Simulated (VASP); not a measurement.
# LuP (Imm2) in VASP: further runs, part 2 of 2

VASP 6.6.1. The steps go on from the part before.

## (4) Single point, PBEsol

Input file INCAR:

```
PREC     = Accurate       # precision mode
ENCUT    = 520            # plane-wave cutoff, eV
EDIFF    = 1E-6           # SCF threshold, eV
ISMEAR   = 1              # smearing method
SIGMA    = 0.1            # smearing width, eV
LREAL    = F              # projectors in reciprocal space
LASPH    = T              # aspherical terms in the spheres
NELM     = 60             # most SCF steps
ALGO     = Normal         # electronic algorithm
ISIF     = 2              # what is computed and relaxed
LWAVE    = F              # write WAVECAR
LCHARG   = F              # write CHGCAR
GGA      = PS             # functional
NBANDS   = 22             # bands
```

Input file KPOINTS:

```
Automatic mesh
0
Gamma
  5 5 5
```

Input file POSCAR:

```
LuP
1.0
    0.0000000000      2.7618570000      2.7618570000
    2.7618570000      0.0000000000      2.7618570000
    2.7618570000      2.7618570000      0.0000000000
Lu P
1 1
Direct
    0.0000000000      0.0000000000      0.0000000000
    0.5000000000      0.5750000000      0.5000000000
```

Potentials or basis: VASP PAW PBE potentials, release 64 (Lu, P).

Started as:

```sh
$ cat potpaw_PBE.64/Lu/POTCAR potpaw_PBE.64/P/POTCAR > POTCAR
$ mpirun -np 1 vasp_std > vasp.out
```

OUTCAR:

```text
PREC = Accurate
   ENCUT = 520
   EDIFF = 1E-6
   ISMEAR = 1
   LREAL = F
   LASPH = T
   NELM = 60
   ISIF = 2
   GGA = PS

 ion  position               nearest neighbor table
   1  0.000  0.000  0.000-   2 2.56   2 2.56   2 2.78   2 2.78   2 2.98   2 2.98
   2  0.500  0.575  0.500-   1 2.56   1 2.56   1 2.78   1 2.78   1 2.98   1 2.98

  LATTYP: Found a face centered cubic cell.
 ALAT       =     5.5237140000

  Lattice vectors:

 A1 = (   0.0000000000,   2.7618570000,   2.7618570000)
 A2 = (   2.7618570000,   0.0000000000,   2.7618570000)
 A3 = (   2.7618570000,   2.7618570000,   0.0000000000)

Analysis of symmetry for initial positions (statically):
=====================================================================
 Subroutine PRICEL returns:
 Original cell was already a primitive cell.

 Routine SETGRP: Setting up the symmetry group for a
 face centered cubic supercell.

 Subroutine GETGRP returns: Found  4 space group operations
 (whereof  4 operations were pure point group operations)
 out of a pool of 48 trial point group operations.

The static configuration has the point symmetry C_2v.

Analysis of symmetry for dynamics (positions and initial velocities):
=====================================================================
 Subroutine PRICEL returns:
 Original cell was already a primitive cell.

 Routine SETGRP: Setting up the symmetry group for a
 face centered cubic supercell.

 Subroutine GETGRP returns: Found  4 space group operations
 (whereof  4 operations were pure point group operations)
 out of a pool of 48 trial point group operations.

The dynamic configuration has the point symmetry C_2v.

 Subroutine INISYM returns: Found  4 space group operations
 (whereof  4 operations are pure point group operations),
 and found     1 'primitive' translations

----------------------------------------------------------------------------------------

                                     Primitive cell

  volume of cell :      42.1341

  direct lattice vectors                    reciprocal lattice vectors
     0.000000000  2.761857000  2.761857000    -0.181037613  0.181037613  0.181037613
     2.761857000  0.000000000  2.761857000     0.181037613 -0.181037613  0.181037613
     2.761857000  2.761857000  0.000000000     0.181037613  0.181037613 -0.181037613

  length of vectors
     3.905855627  3.905855627  3.905855627     0.313566345  0.313566345  0.313566345

  position of ions in fractional coordinates (direct lattice)
     0.000000000  0.000000000  0.000000000
     0.500000000  0.575000000  0.500000000

  ion indices of the primitive-cell ions
   primitive index   ion index
                 1           1
                 2           2

----------------------------------------------------------------------------------------

 KPOINTS: Automatic mesh

Automatic generation of k-mesh.
 Grid dimensions read from file:
 generate k-points for:    5    5    5

 Generating k-lattice:

  Cartesian coordinates                     Fractional coordinates (reciprocal lattice)
    -0.036207523  0.036207523  0.036207523     0.200000000  0.000000000  0.000000000
     0.036207523 -0.036207523  0.036207523     0.000000000  0.200000000  0.000000000
     0.036207523  0.036207523 -0.036207523     0.000000000  0.000000000  0.200000000

  Length of vectors
     0.062713269  0.062713269  0.062713269

  Shift w.r.t. Gamma in fractional coordinates (k-lattice)
     0.000000000  0.000000000  0.000000000

 Subroutine IBZKPT returns following result:
 ===========================================

 Found     27 irreducible k-points:

 Following reciprocal coordinates:
            Coordinates               Weight
  0.000000  0.000000  0.000000      1.000000
  0.200000  0.000000  0.000000      4.000000
  0.000000  0.200000  0.000000      4.000000
  0.400000  0.000000  0.000000      4.000000
  0.000000  0.400000  0.000000      4.000000
  0.200000  0.200000  0.000000      4.000000
[... 16 lines left out ...]
 -0.400000  0.200000 -0.400000      2.000000
 -0.400000  0.400000  0.200000      8.000000
 [... further k-points ...]
   k-points           NKPTS =     27   k-points in BZ     NKDIM =     27   number of bands    NBANDS=     22
   number of dos      NEDOS =    301   number of ions     NIONS =      2
   total plane-waves  NPLWV =  27000
   dimension x,y,z NGX =    30 NGY =   30 NGZ =   30
   dimension x,y,z NGXF=    60 NGYF=   60 NGZF=   60
   ions per type =               1   1
   NGX,Y,Z   is equivalent  to a cutoff of  12.77, 12.77, 12.77 a.u.
   NGXF,Y,Z  is equivalent  to a cutoff of  25.54, 25.54, 25.54 a.u.
 SYSTEM =  unknown system
   PREC   = accura    normal or accurate (medium, high low for compatibility)
   ISTART =      0    job   : 0-new  1-cont  2-samecut
   ICHARG =      2    charge: 1-file 2-atom 10-const
   ISPIN  =      1    spin polarized calculation?
   LNONCOLLINEAR =      F non collinear calculations
   LSORBIT =      F    spin-orbit coupling
   LASPH  =      T    aspherical Exc in radial PAW
   ENCUT  =  520.0 eV  38.22 Ry    6.18 a.u.   7.26  7.26  7.26*2*pi/ulx,y,z
   NELM   =     60;   NELMIN=  2; NELMDL= -5     # of ELM steps
   EDIFF  = 0.1E-05   stopping-criterion for ELM
   LREAL  =      F    real-space projection
   EDIFFG = 0.1E-04   stopping-criterion for IOM
   NSW    =      0    number of steps for IOM
   IBRION =     -1    ionic relax: 0-MD 1-quasi-New 2-CG
   NFREE  =      0    steps in history (QN), initial steepest desc. (CG)
   ISIF   =      2    stress and relaxation
   ISYM   =      2    0-nonsym 1-usesym 2-fastsym
   POTIM  = 0.5000    time-step for ionic-motion
   TEBEG  =    0.0;   TEEND  =   0.0 temperature during run
   PSTRESS=    0.0 pullay stress
   NELECT =      30.0000    total number of electrons
   NUPDOWN=      -1.0000    fix difference up-down
   EMIN   =  10.00;   EMAX   =-10.00  energy-range for DOS
   EFERMI =   0.00;   METHOD = LEGACY
   ISMEAR =     1;   SIGMA  =   0.10  broadening in eV -4-tet -1-fermi 0-gaus
   EFERMI_NEDOS =   21; number of points for ismear=-14 and -15
   IALGO  =     38    algorithm
   IMIX   =      4    mixing-type and parameters
     AMIX     =   0.40;   BMIX     =  1.00
     AMIX_MAG =   1.60;   BMIX_MAG =  1.00
  volume/ion in A,a.u.               =      21.07       142.17
  Fermi-wavevector in a.u.,A,eV,Ry     =   1.461854  2.762504 29.075891  2.137018
  Thomas-Fermi vector in A             =   2.578137
   LORBIT       =      0    0 simple, 1 ext, 2 COOP (PROOUT), +10 PAW based schemes
   GGA     = PS    functional components
   LHFCALC =     F    Hartree Fock is set to
   AEXX    =    0.0000 exact exchange contribution
   IVDW    =     0    specifies the selected vdW correction
   LEPSILON=     F    determine dielectric tensor
   LRPA    =     F    only Hartree local field effects (RPA)
 non-spin polarized calculation
 Methfessel and Paxton  Order N= 1 SIGMA  =   0.10
  energy-cutoff  :      520.00
  volume of cell :       42.13
 maximum number of plane-waves:      1149
 NGX is ok and might be reduce to    30
   NGX = 15   NGY = 15   NGZ = 15

 number of electron      29.9999995 magnetization

 Free energy of the ion-electron system (eV)
  ---------------------------------------------------
  ext. energy  EPLUGINS =         0.00000000
  ---------------------------------------------------
  free energy    TOTEN  =       -13.64060548 eV

  energy without entropy =      -13.64055943  energy(sigma->0) =      -13.64059013

 E-fermi :   4.1089     XC(G=0): -11.0688

 val. band max:        4.0697075758   @ k =   0.0000   0.0000   0.0000
 cond. band min:       4.1787208814   @ k =   0.4000   0.4000   0.0000
 fundamental gap:      0.1090133055
 Fermi energy:         4.1088995137

 k-point     1 :       0.0000    0.0000    0.0000
  band No.  band energies     occupation
      1     -51.6317      2.00000
      2     -22.2761      2.00000
      3     -22.2703      2.00000
      4     -22.2673      2.00000
      5      -7.0386      2.00000
      6      -0.4737      2.00000
[... 14 lines left out ...]
     21       8.2208      0.00000
     22      12.4115      0.00000

 k-point     2 :       0.2000    0.0000    0.0000
  band No.  band energies     occupation
      1     -51.6298      2.00000
      2     -22.3376      2.00000
      3     -22.2825      2.00000
      4     -22.2759      2.00000
      5      -6.4938      2.00000
      6      -0.4979      2.00000
[... 14 lines left out ...]
     21      10.3542      0.00000
     22      13.8482      0.00000
[... 523 lines left out ...]
     21      11.0571      0.00000
     22      13.9150      0.00000

 k-point    24 :      -0.4000    0.4000    0.2000
  band No.  band energies     occupation
      1     -51.6248      2.00000
      2     -22.4080      2.00000
      3     -22.3647      2.00000
      4     -22.3203      2.00000
      5      -5.2584      2.00000
      6      -0.4724      2.00000
[... 14 lines left out ...]
     21      11.7028      0.00000
     22      14.0595      0.00000

 [... further k-points ...]
[... 5 lines left out ...]
  --------------------------------------------------------------------------------------
  -------------------------------------------------------------------------------------
  Total        0.4819148     -0.9690415      0.4819148     -0.0000000      0.0000000     -0.4082772
  in kB       18.3251388    -36.8484638     18.3251388     -0.0000000      0.0000000    -15.5250203
  external PRESSURE =      -0.0660621 kB  Pullay stress =       0.0000000 kB

 VOLUME and BASIS-vectors are now :
 -----------------------------------------------------------------------------
  energy-cutoff  :      520.00
  volume of cell :       42.13
      direct lattice vectors                 reciprocal lattice vectors
     0.000000000  2.761857000  2.761857000    -0.181037613  0.181037613  0.181037613
     2.761857000  0.000000000  2.761857000     0.181037613 -0.181037613  0.181037613
     2.761857000  2.761857000  0.000000000     0.181037613  0.181037613 -0.181037613

 POSITION                                       TOTAL-FORCE (eV/Angst)
 -----------------------------------------------------------------------------------
      0.00000      0.00000      0.00000         1.106342     -0.000000      1.106342
      2.96900      2.76186      2.96900        -1.106342      0.000000     -1.106342
 -----------------------------------------------------------------------------------
    total drift:                                0.000541      0.000000      0.000541

  FREE ENERGIE OF THE ION-ELECTRON SYSTEM (eV)
  ---------------------------------------------------
  free  energy   TOTEN  =       -13.6406054823 eV

  energy  without entropy=      -13.6405594274  energy(sigma->0) =      -13.64059013
```

Wall time 59 s (1 thread of Intel Xeon 8259CL, shared host); peak memory 0.19 GiB.

What came out:

```
Free energy            : -13.6406 eV
Pressure               : 0.0 GPa
Largest force          : 1.565 eV/Å
Band gap on the k mesh : 0.11 eV (least direct gap 0.95 eV)
```

Forces on the atoms (eV/Å):
```
Lu   1.106  0.000  1.106
P   -1.106  0.000 -1.106
```

Stress tensor (GPa, compression positive):
```
 1.83  0.00 -1.55
 0.00 -3.68  0.00
-1.55  0.00  1.83
```

Caveat: the stress differs along the axes, from -4 to 2 GPa; the PAW data sets were made with another functional, which shifts forces and pressure a little; spin-orbit coupling is left out, which moves the levels of the heavy elements. A k mesh can miss the band edges.

## (5) The runs side by side

```tsv
cell	gap on the mesh (eV)	pressure (GPa)	largest force (eV/Å)
as given, atomic positions A	none	-2.2	0.97
as given, atomic positions B	none	-1.3	1.36
as given, atomic positions C	0.11	0.0	1.56
```

Alike in all rows: task single point; level PBEsol; potentials or basis VASP PAW PBE potentials, release 64 (Lu, P); no spin polarisation; k mesh 5 × 5 × 5; cutoff (eV) 520; smearing methfessel-paxton 0.1 eV.

Caveats: some runs use coarse meshes; the PAW data sets were made with another functional, which shifts forces and pressure a little; spin-orbit coupling is left out, which moves the levels of the heavy elements; the stress differs along the axes, from -4 to 2 GPa (at least some runs).

Total energies depend on the potentials used, so only differences within one code and one set of settings carry meaning.
